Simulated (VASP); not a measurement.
# Rb3Ba: single point with PBE

The system is Rb3Ba.

```
Ba Rb
1.0
    -3.37146    3.37146    7.37135
     3.37146   -3.37146    7.37135
     3.37146    3.37146   -7.37135
Ba Rb
1 3
Direct
  0.99892 0.00998 0.00224
  0.49991 0.50722 0.00555
  0.24653 0.74744 0.49983
  0.74690 0.25382 0.49634
```

The cell comes from a database or a generator and needn't be the stable form of this composition.

The cell isn't the ideal one: atoms moved at random, drawn with an rms of 0.05 Å.

| Item | Value |
| --- | --- |
| Program | VASP 6.6.1 |
| Task | single point |
| Functional | PBE |
| Potentials or basis | VASP PAW PBE potentials, release 64 (Ba_sv, Rb_sv) |
| Cutoff | 520 eV |
| k mesh | 6 × 6 × 6 |
| Occupations | fermi-dirac, width 0.05 eV |
| Spin | no spin polarisation |

```yaml
Pressure: 0.0 GPa
Largest_force: 0.040 eV/Å
Band_gap_on_the_k_mesh: none (metal or under the smearing width)
```

Forces in eV/Å, atoms in the order of the input:
```
Ba  -0.011  0.013 -0.032
Rb  -0.005 -0.014 -0.009
Rb   0.012 -0.012  0.036
Rb   0.004  0.013  0.005
```

Levels at points of the mesh, in eV from the Fermi level:
| k point | band 15 | band 16 | band 17 | band 18 | band 19 | band 20 | band 21 | band 22 | band 23 | band 24 |
| --- | --- | --- | --- | --- | --- | --- | --- | --- | --- | --- |
| (0.00, 0.00, 0.00) | -12.60 | -12.60 | -2.19 | 0.00 | 0.26 | 0.81 | 0.81 | 0.88 | 1.00 | 1.32 |
| (0.50, 0.00, 0.00) | -12.61 | -12.60 | -1.15 | -0.82 | 0.10 | 0.42 | 0.61 | 0.86 | 0.95 | 1.39 |
| (0.00, 0.50, 0.00) | -12.60 | -12.60 | -1.14 | -0.83 | 0.09 | 0.43 | 0.63 | 0.87 | 0.95 | 1.37 |
| (0.00, 0.50, 0.50) | -12.61 | -12.60 | -1.15 | -0.82 | 0.10 | 0.42 | 0.62 | 0.86 | 0.95 | 1.39 |
| (0.50, 0.00, 0.50) | -12.60 | -12.60 | -1.14 | -0.83 | 0.09 | 0.43 | 0.63 | 0.86 | 0.95 | 1.37 |
| (0.50, 0.50, 0.00) | -12.61 | -12.59 | -0.51 | -0.22 | -0.20 | -0.18 | 0.62 | 0.69 | 0.75 | 1.05 |
| (0.00, 0.00, 0.50) | -12.61 | -12.59 | -0.51 | -0.22 | -0.20 | -0.18 | 0.62 | 0.69 | 0.75 | 1.05 |
| (0.50, 0.50, 0.50) | -12.60 | -12.60 | -1.50 | -1.15 | 0.01 | 0.33 | 0.79 | 0.80 | 0.99 | 1.68 |

It took 15 min on 1 thread of Intel(R) Xeon(R) 6975P-C (Granite Rapids) (shared host), peak memory 1.3 GiB.

Spin-orbit coupling is left out, which matters for the levels of Ba.
